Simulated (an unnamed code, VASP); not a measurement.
# Li31O17 (O_Li): VASP beside the unnamed code

Wanted: the spread between two codes on one cell, functional and k mesh. The cell is taken from a series of runs on this material, whose earlier steps may have relaxed, scaled, displaced or heated it; both programs get it as it stands.

Main program and level: unnamed code; plane waves, with VASP 6.6.1 beside it; PBE0.

## 1. The structure

The cell holds 48 atoms: 31 Li and 17 O. Cell: a = 7.933 Å, b = 7.933 Å, c = 7.933 Å, α = 109.5°, β = 109.5°, γ = 109.5°. It derives from Li2O (Li2O (Fm-3m)). Nearest the centre at fractional (0.250, 0.500, 0.500): O32 at 1.15 Å, Li23 at 2.04 Å, Li17 at 2.04 Å, Li26 at 2.08 Å, Li27 at 2.10 Å, Li21 at 2.11 Å, O44 at 2.20 Å, O38 at 2.21 Å. The cell carries charge −1.

As a file:

```xyz
48
Lattice="-4.5800 4.5800 4.5800 4.5800 -4.5800 4.5800 4.5800 4.5800 -4.5800" Properties=species:S:1:pos:R:3 pbc="T T T"
Li    5.7408   -3.3567    3.4173
Li    1.2329   -1.0975    1.2065
Li    1.1912    5.6580    3.3853
Li    1.2643    3.4888    5.6297
Li    3.4269   -3.4135    5.7098
Li    3.3445    3.4775   -1.1811
Li    3.3699   -1.0968    3.3422
Li    5.7391    1.2233    3.4154
Li    1.1439    3.5037    1.0429
Li    1.0197    1.2449    3.5568
Li    1.1777   -1.1026    5.8121
Li   -1.1334    5.7465    1.1497
Li   -1.0532    3.4888    3.3115
Li    3.4370    5.6444    1.1395
Li    3.5335    3.5040    3.4325
Li    3.5149    3.4572   -3.4455
Li    3.4398    1.1524   -0.8968
Li   -0.9243    3.3692    5.5001
Li    3.4616   -3.3999    3.4285
Li    5.6585   -1.0689    3.3429
Li    1.3301    1.2290    1.1141
Li    5.5586    3.2809   -0.9822
Li    5.4736    1.1524    1.1366
Li    3.4419   -1.1228    5.6405
Li    3.4050    5.7403   -1.1714
Li    3.4381    3.2234    1.1383
Li    3.4625    1.2294    3.2464
Li   -3.3464    3.5110    3.4980
Li    1.1480    5.7597    1.1148
Li    1.2449    3.4271    3.3315
Li    1.1679    1.1603    5.7515
O     2.9152    0.2560    1.6619
O     0.0576    0.0486    0.0213
O     0.0055    6.8594    2.2935
O     0.1632    4.4892    4.4131
O    -0.0015    2.2846    6.8202
O     6.8626    0.0423    2.2507
O     2.1928    2.4477   -0.1335
O     1.8912   -0.0600    2.6846
O     6.8630    2.2793   -0.0091
O     4.5552    0.0486    4.5188
O     0.0240    2.3231    2.2440
O     4.5504    4.5716    0.0260
O     4.7099    2.4479    2.3836
O    -2.2543    4.6222    2.2938
O    -2.2440    2.2845    4.5778
O     2.3260    4.5726    2.2504
O     2.3323    2.3232    4.5525
```

## 2. The unnamed code: single point, PBE0

The unnamed code runs on its default PAW (the set named soft_2) files.

A single point takes one fixed geometry, so differences don't come from the geometry; what else differs is listed under the comparison.

The input, input.yaml:

```yaml
crystal:
  checkpoint: "../qm1.relax_smeared.run"
  host: checkpoint
total_charge: -1
basis:
  ecutwfc: 420
  xc_grid: 2
hamiltonian:
  xc: pbe0
kpoints:
  mp_grid: { grid: [1, 1, 1] }
scf:
  occupations: { method: fermi_dirac, width: 0.01 }
  max_iter: 80
output:
  forces: true
  charged_corrections:
    epsilon: 2.94
    static_epsilon: 7.46
    defect_position: [0.25, 0.5, 0.5]
  eigenvalues: true
  eigenstates: { localisation: true }
  populations: true
checkpoint:
  read: "../qm1.relax_smeared.run"
  write: "../qm1.hyb.run"
  compress: false
  write_wavefunctions: false
  write_every: 100000
```

Started as:

```console
$ dft run input.yaml --threads 4 --pin off --max-ram 9420MiB --backend cpu --events-out ev --progress --plain --runs-dir out
```

Numbers of over 12 decimals in the logs are rounded to 6 here.

Log:

```text
Warning: checkpoint.read: hamiltonian.xc differs: saved pbesol, current pbe0; the SCF iterates under this deck's functional from the saved state
crystal.checkpoint: the structure is that of <dir>, a `relax` run, at its step 11: its result, under pbesol at a charge of -1 e; 48 atoms read, 0 with a starting moment; this deck's functional is pbe0; crystal.structure_sha256 for this input is
Engine: dft, x86_64-unknown-linux-gnu
Pseudopotentials: kind: paw
Pseudopotential: Li, paw, valence charge 3, recommended cutoff 420 eV (normal), Li.paw
Pseudopotential: O, paw, valence charge 6, recommended cutoff 420 eV (normal), O.paw
Functional definition: PBE0
  parameter a = 0.25
  parameter kappa = 0.804
  parameter beta = 0.066725
  exchange = (1 - a)*pbe_x(kappa = kappa, mu = beta*pi^2/3) + a*exact_x
  correlation = pbe_c(beta = beta)
Crystal: 48 atoms, lattice volume = 384.279 Å³
Basis set: ecut = 420 eV, 7635 PW (Γ), exchange–correlation on 108×108×108 points (8 copies of the dense FFT grid, shifted against one another)
Bands: 146, of which v1, the nominal top of the filled ones, is band 98 counted from 1 (97 counted from 0)
Symmetry: 1 space group operations
Space group: P1 (ITA 1), of the structure as read, at distance tolerance 7.3e-5 Å
k-points: 1
Non-local potential: Li, projectors of the file, l = 0: 3, l = 1: 2, l = 2: 1
Non-local potential: O, projectors of the file, l = 0: 2, l = 1: 2, l = 2: 1
PAW form: soft (Blöchl's): semilocal exchange-correlation on the pseudo side does not see the compensation charge
PAW frozen core: O, regenerated for the run's functional, and the local potential with it (the file was generated under x = pbe(κ = 0.804, μ = 0.219515), c = pbe(β = 0.066725))
PAW one-centre angular grid: Li, 110 points (default); XC on 64 Gauss nodes
PAW one-centre angular grid: O, 110 points (default); XC on 64 Gauss nodes
Initial density: read from a saved state, or passed on in memory by an earlier SCF of this step, an earlier step, the calling program or the single point that the run made first
Initial wavefunctions: pseudopotential atomic-orbital guess
Functional: x = pbe(κ = 0.804, μ = 0.219515), c = pbe(β = 0.066725), warm-up for x = 0.75 pbe(κ = 0.804, μ = 0.219515) + 0.25 exact, c = pbe(β = 0.066725)
iter 1 solved again at ethr=2.67e-4 eV; its pass at ethr=1.00e-1 eV (dr2=5.24e-1 eV) is discarded
SCF iter   1: F=—  HF=-16030.050828 eV  |F-HF|=—  |Δ(HF+E_count)|=         —  Δρ=1.29e-2  dr2=5.28e-1  ethr=2.67e-4  ⟨swp⟩=14.0  Hψ=927  notcnv=0
preconditioner: auto → none  [insulator: Δε(μ)=4.668 eV  Ē_g=15.510 eV  σ=0.010 eV  W_gap=1.00  n_scr=86 (ndim 8)  ℏωp=21.9 eV  f_vac=0.000  D(μ)=0.00/eV (n_scr^D=0)]
iter 2 solved again at ethr=8.85e-6 eV; its pass at ethr=2.67e-4 eV (dr2=1.73e-2 eV) is discarded
SCF iter   2: F=—  HF=-16029.897890 eV  |F-HF|=—  |Δ(HF+E_count)|=   1.53e-1  Δρ=2.07e-3  dr2=1.63e-2  ethr=8.85e-6  ⟨swp⟩=10.0  Hψ=748  notcnv=0  defer=1
SCF iter   3: F=-16029.890437 eV  HF=-16029.890993 eV  |F-HF|=5.57e-4  |Δ(HF+E_count)|=   6.90e-3  Δρ=5.95e-4  dr2=1.07e-3  ethr=8.30e-6  ⟨swp⟩=6.0  Hψ=301  notcnv=0
SCF 1 stopped early in 3 iterations: F = -16029.890437 eV  dr2 = 1.07e-3
  greatest PAW one-centre occupation: 1.000 electrons in one spin orbital (limit 2), on the Li atom at site 22 (counted from 0), in its partial waves of l = 0
Initial density: handed on by an earlier stage of this run
Initial wavefunctions: those handed on with the density
Functional: x = 0.75 pbe(κ = 0.804, μ = 0.219515) + 0.25 exact, c = pbe(β = 0.066725)
Exchange kernel: α = 0.2500, full range, Wigner–Seitz truncation, v(0) = 1832.7132 eV·Å³, q-mesh 1×1×1, nearest image of the exchange supercell L = 7.93 Å, pair-density grid 32×32×32, without the augmentation charges, whose exchange is taken in its separable form (sized by the pseudopotential files, 45×45×45 at the most)
Frozen-core exchange: fock
SCF iter   1: F=—  HF=-16031.629627 eV  |F-HF|=—  |Δ(HF+E_count)|=         —  Δρ=6.81e-3  dr2=1.56e-1  ethr=5.48e-6  ⟨swp⟩=11.0  Hψ=705  notcnv=0
preconditioner: auto → none  [insulator: Δε(μ)=7.164 eV  Ē_g=18.330 eV  σ=0.010 eV  W_gap=1.00  n_scr=86 (ndim 8)  ℏωp=21.8 eV  f_vac=0.000  D(μ)=0.00/eV (n_scr^D=0)]
SCF iter   2: F=—  HF=-16031.584959 eV  |F-HF|=—  |Δ(HF+E_count)|=   4.47e-2  Δρ=3.16e-3  dr2=3.00e-2  ethr=5.48e-6  ⟨swp⟩=4.0  Hψ=441  notcnv=0
SCF iter   3: F=—  HF=-16031.647640 eV  |F-HF|=—  |Δ(HF+E_count)|=   6.27e-2  Δρ=1.39e-3  dr2=7.95e-3  ethr=5.48e-6  ⟨swp⟩=6.0  Hψ=440  notcnv=0
SCF iter   4: F=—  HF=-16031.646201 eV  |F-HF|=—  |Δ(HF+E_count)|=   1.44e-3  Δρ=7.86e-4  dr2=2.86e-3  ethr=3.67e-6  ⟨swp⟩=4.0  Hψ=395  notcnv=0
SCF iter   5: F=—  HF=-16031.645567 eV  |F-HF|=—  |Δ(HF+E_count)|=   6.34e-4  Δρ=1.42e-4  dr2=1.67e-4  ethr=1.07e-6  ⟨swp⟩=3.0  Hψ=294  notcnv=0
[...]
SCF 2 stopped early in 6 iterations: F = -16031.646318 eV  dr2 = 2.46e-5
  Residual-converged pass: ⟨swp⟩=4.0  Hψ=340  notcnv=0  max |occ|·‖R‖ = 4.9e-6 eV (tolerance 6.7e-6 eV)  dr2=2.46e-5  dr2_onsite=1.13e-6  max |Δocc| = 0.0e0
hybrid outer 1: dexx = +7.385e-2 eV, tail = 1.03e-4 eV
Exchange kernel: α = 0.2500, full range, Wigner–Seitz truncation, v(0) = 1832.7132 eV·Å³, q-mesh 1×1×1, nearest image of the exchange supercell L = 7.93 Å, pair-density grid 32×32×32, without the augmentation charges, whose exchange is taken in its separable form (sized by the pseudopotential files, 45×45×45 at the most)
Frozen-core exchange: fock
SCF iter   1: F=—  HF=-16031.646378 eV  |F-HF|=—  |Δ(HF+E_count)|=         —  Δρ=5.26e-5  dr2=9.97e-6  ethr=2.64e-7  ⟨swp⟩=8.0  Hψ=391  notcnv=0
preconditioner: auto → none  [insulator: Δε(μ)=7.146 eV  Ē_g=18.287 eV  σ=0.010 eV  W_gap=1.00  n_scr=86 (ndim 8)  ℏωp=21.8 eV  f_vac=0.003  D(μ)=0.00/eV (n_scr^D=0)]
SCF iter   2: F=—  HF=-16031.646378 eV  |F-HF|=—  |Δ(HF+E_count)|=   3.97e-7  Δρ=1.49e-5  dr2=4.87e-7  ethr=3.85e-9  ⟨swp⟩=3.0  Hψ=285  notcnv=0
SCF iter   3: F=—  HF=-16031.646379 eV  |F-HF|=—  |Δ(HF+E_count)|=   1.07e-6  Δρ=1.03e-5  dr2=3.39e-7  ethr=1.59e-10  ⟨swp⟩=7.0  Hψ=386  notcnv=0
SCF iter   4: F=—  HF=-16031.646379 eV  |F-HF|=—  |Δ(HF+E_count)|=   2.81e-8  Δρ=6.45e-6  dr2=1.67e-7  ethr=1.59e-10  ⟨swp⟩=4.0  Hψ=304  notcnv=0
SCF iter   5: F=-16031.646379 eV  HF=-16031.646379 eV  |F-HF|=1.50e-9  |Δ(HF+E_count)|=   3.91e-8  Δρ=1.03e-6  dr2=5.31e-9  ethr=7.23e-11  ⟨swp⟩=3.0  Hψ=267  notcnv=0
SCF 3 converged in 5 iterations: F = -16031.646379 eV  dr2 = 5.31e-9
  Residual-converged pass: ⟨swp⟩=3.0  Hψ=253  notcnv=0  max |occ|·‖R‖ = 2.0e-6 eV (tolerance 2.2e-6 eV)  dr2=5.14e-9  dr2_onsite=2.39e-10  max |Δocc| = 0.0e0
hybrid outer 2: dexx = +1.030e-6 eV, tail = 1.91e-8 eV, Δε = 2.32e-3 eV (about 4.41e-5 eV left of the loop's levels), ΔF = 8.67e-3 eV/Å (tail 7.91e-4)
hybrid SCF converged: 2 outer / 11 inner (+3 warm-up), last move |dexx| = 1.03e-6 eV, tail = 1.91e-8 eV
Stability not checked: this state was not tested for a lower state beside it, because the functional holds exact exchange (a hybrid, or Hartree-Fock), whose exchange loop this test does not read (fock_operator; see scf.lower_state_search)
Free energy (F): -16031.646379 eV
Frozen-core exchange: fock
Harris-Foulkes:  -16031.646379 eV  (|F-HF|=1.50e-9)
Internal energy: -16031.646379 eV  (E = F + TS)
E sigma→0 (E₀):  -16031.646379 eV
Fermi energy:    5.340840 eV
--- Per-component energies (eV) ---
  E_band       = -3225.128085
  E_kinetic    = 3758.810566
  E_local      = -9343.986022  (includes V_loc(G=0)·N_el)
  E_nonlocal   = -221.436590
  E_hartree    = 3116.612068
  E_xc         = -1263.933839
  E_vxc        = -1617.680483  (∫ρ·V_xc dr)
  E_exx        = -775.305297  (= α·E_x^exact, valence–valence)
  E_paw        = -2943.190256  (= ΣΔE_a)
  E_vpaw       = -483.492623  (= ΣTr[D̂ρ^β])
  E_aug_tail   = 0.042593  (compensation charges beyond the density's cutoff)
  E_ewald      = -8358.829276
  E_core_change = -0.430338  (= ΣΔE_core)
  E_smearing   = -0.000000  (= −TS)
  E_closure    = 0.000011  (closes the sum)
  E_deformation_potential = -17.605057  (in the stress; not in F)
  Σ components = -16031.646379   (vs F -16031.646379, Δ=1.82e-12)
--- Forces (eV/Å), atoms counted from 1 ---
  atom   1  Li     0.00579742     0.01661553     0.00564757
  atom   2  Li    -0.01481852    -0.00112860     0.00856321
  atom   3  Li    -0.01352242    -0.01936676     0.01300300
  atom   4  Li    -0.00668686     0.00842716    -0.02068576
  atom   5  Li    -0.00237325     0.00939668    -0.00332564
  atom   6  Li    -0.00682250    -0.00813235     0.01137571
  atom   7  O     -0.51323733    -0.15907160     0.51259255
  atom   8  Li    -0.00810260    -0.00204644     0.01582405
  atom   9  Li    -0.00550764     0.01648885    -0.00516674
  atom  10  Li     0.00845299    -0.01505747    -0.00767090
  atom  11  Li     0.00215698    -0.03225578    -0.00238379
  atom  12  Li    -0.01148625    -0.00747522     0.00576304
  atom  13  Li     0.00345538     0.00912401     0.00258926
  atom  14  Li     0.02071205     0.00868079     0.00637485
  atom  15  Li     0.00278563    -0.00936405    -0.00276029
  atom  16  Li     0.00774087    -0.01528901    -0.00848461
  atom  17  Li     0.00142844    -0.00722493    -0.00104184
  atom  18  Li     0.00805521    -0.00056286    -0.01256078
  atom  19  Li     0.00829950     0.02708616    -0.00695907
  atom  20  Li    -0.00262648     0.00519167    -0.00060377
  atom  21  Li     0.01670090    -0.01791287     0.01286914
  atom  22  Li     0.01093965     0.00657084    -0.01491666
  atom  23  Li    -0.00031965     0.02412286     0.00123017
  atom  24  Li     0.01192207    -0.00047658    -0.00836511
[...]
atom  41  O      0.00283851    -0.00654508     0.01160833
  atom  42  O     -0.02539388    -0.00231011     0.00076129
  atom  43  O     -0.03320755     0.01957005     0.03314566
  atom  44  O      0.00328516    -0.00100883     0.00096404
  atom  45  O     -0.00595973    -0.00659284    -0.01519268
  atom  46  O     -0.00781204     0.00259288    -0.00420023
  atom  47  O     -0.00092158     0.02097994     0.00132282
  atom  48  O     -0.00045741    -0.00291980     0.02509378
  max |Σ_I F_I| component: 6.32e-5 eV/Å
--- Charged-cell corrections in eV (Makov–Payne, q = -1.000 e, ε = 2.940 of the electrons, 7.460 with the ions) ---
  F (periodic)     = -16031.646379  (uncorrected; the corrections below are reported, never added to it)
  E_corr1          = +0.972953  (monopole, q²α_M/2εL)
  F Makov-Payne    = n/a  (the rows are of the electrons' constant alone; dft place-levels tells what screens the charge)
  no potential alignment in this run, which stands beside a crystal: run the host's input off dft write-host-input, and read the two finished runs by dft place-levels (neither reads a slab, a wire or a sheet, whose cell leaves a vacuum)
--- Band table (eV) ---
  k-point 0: bands = [... 94 lower, 1.5342, 1.5700, 1.7345, 1.7671, 8.9142, 9.1171, 9.6788, 9.6937, ... 44 higher]
--- Löwdin populations: 48 sites ---
  site symbol       q [e]
     0     Li      2.2713
     1     Li      2.2546
     2     Li      2.2712
     3     Li      2.2704
     4     Li      2.2753
     5     Li      2.2711
     6      O      6.6772
     7     Li      2.2546
     8     Li      2.2713
     9     Li      2.2710
    10     Li      2.2605
    11     Li      2.2710
    12     Li      2.2753
    13     Li      2.2704
    14     Li      2.2758
    15     Li      2.2710
    16     Li      2.2730
    17     Li      2.2641
    18     Li      2.2607
    19     Li      2.2729
    20     Li      2.2703
    21     Li      2.2527
    22     Li      2.2649
    23     Li      2.2641
[...]
40      O      7.3176
    41      O      7.3152
    42      O      7.3150
    43      O      7.3411
    44      O      7.3209
    45      O      7.3159
    46      O      7.3215
    47      O      7.3152
  spilling = 0.012341 (of n_electrons = 196.000000)
```

The job ended after 20 s (4 threads of Intel Xeon Platinum 8259CL at 2.50GHz (Skylake/Cascade Lake), shared host; peak memory 0.84 GiB).

Reading the cycles: dr2 is the Hartree energy of the density residual (eV), the measure of convergence; HF is the Harris–Foulkes estimate of the energy, which meets the free energy F at convergence.

(Continued in part 2 of 2.)

[Lines on the potential files, build, host, timing and source positions are cut from VASP's logs without a mark.]

[Logs are printed without paths, hosts, clocks, repeated set-up lines and the standing remarks that a program may print on its own settings, such as how far it seeks lower states.]

[Hosts, paths, dates, database ids (printed as entryN), source tags and the programs' standing remarks are cut or masked in the printed files.]

[VASP runs that did not converge can be left out without a line of their own.]
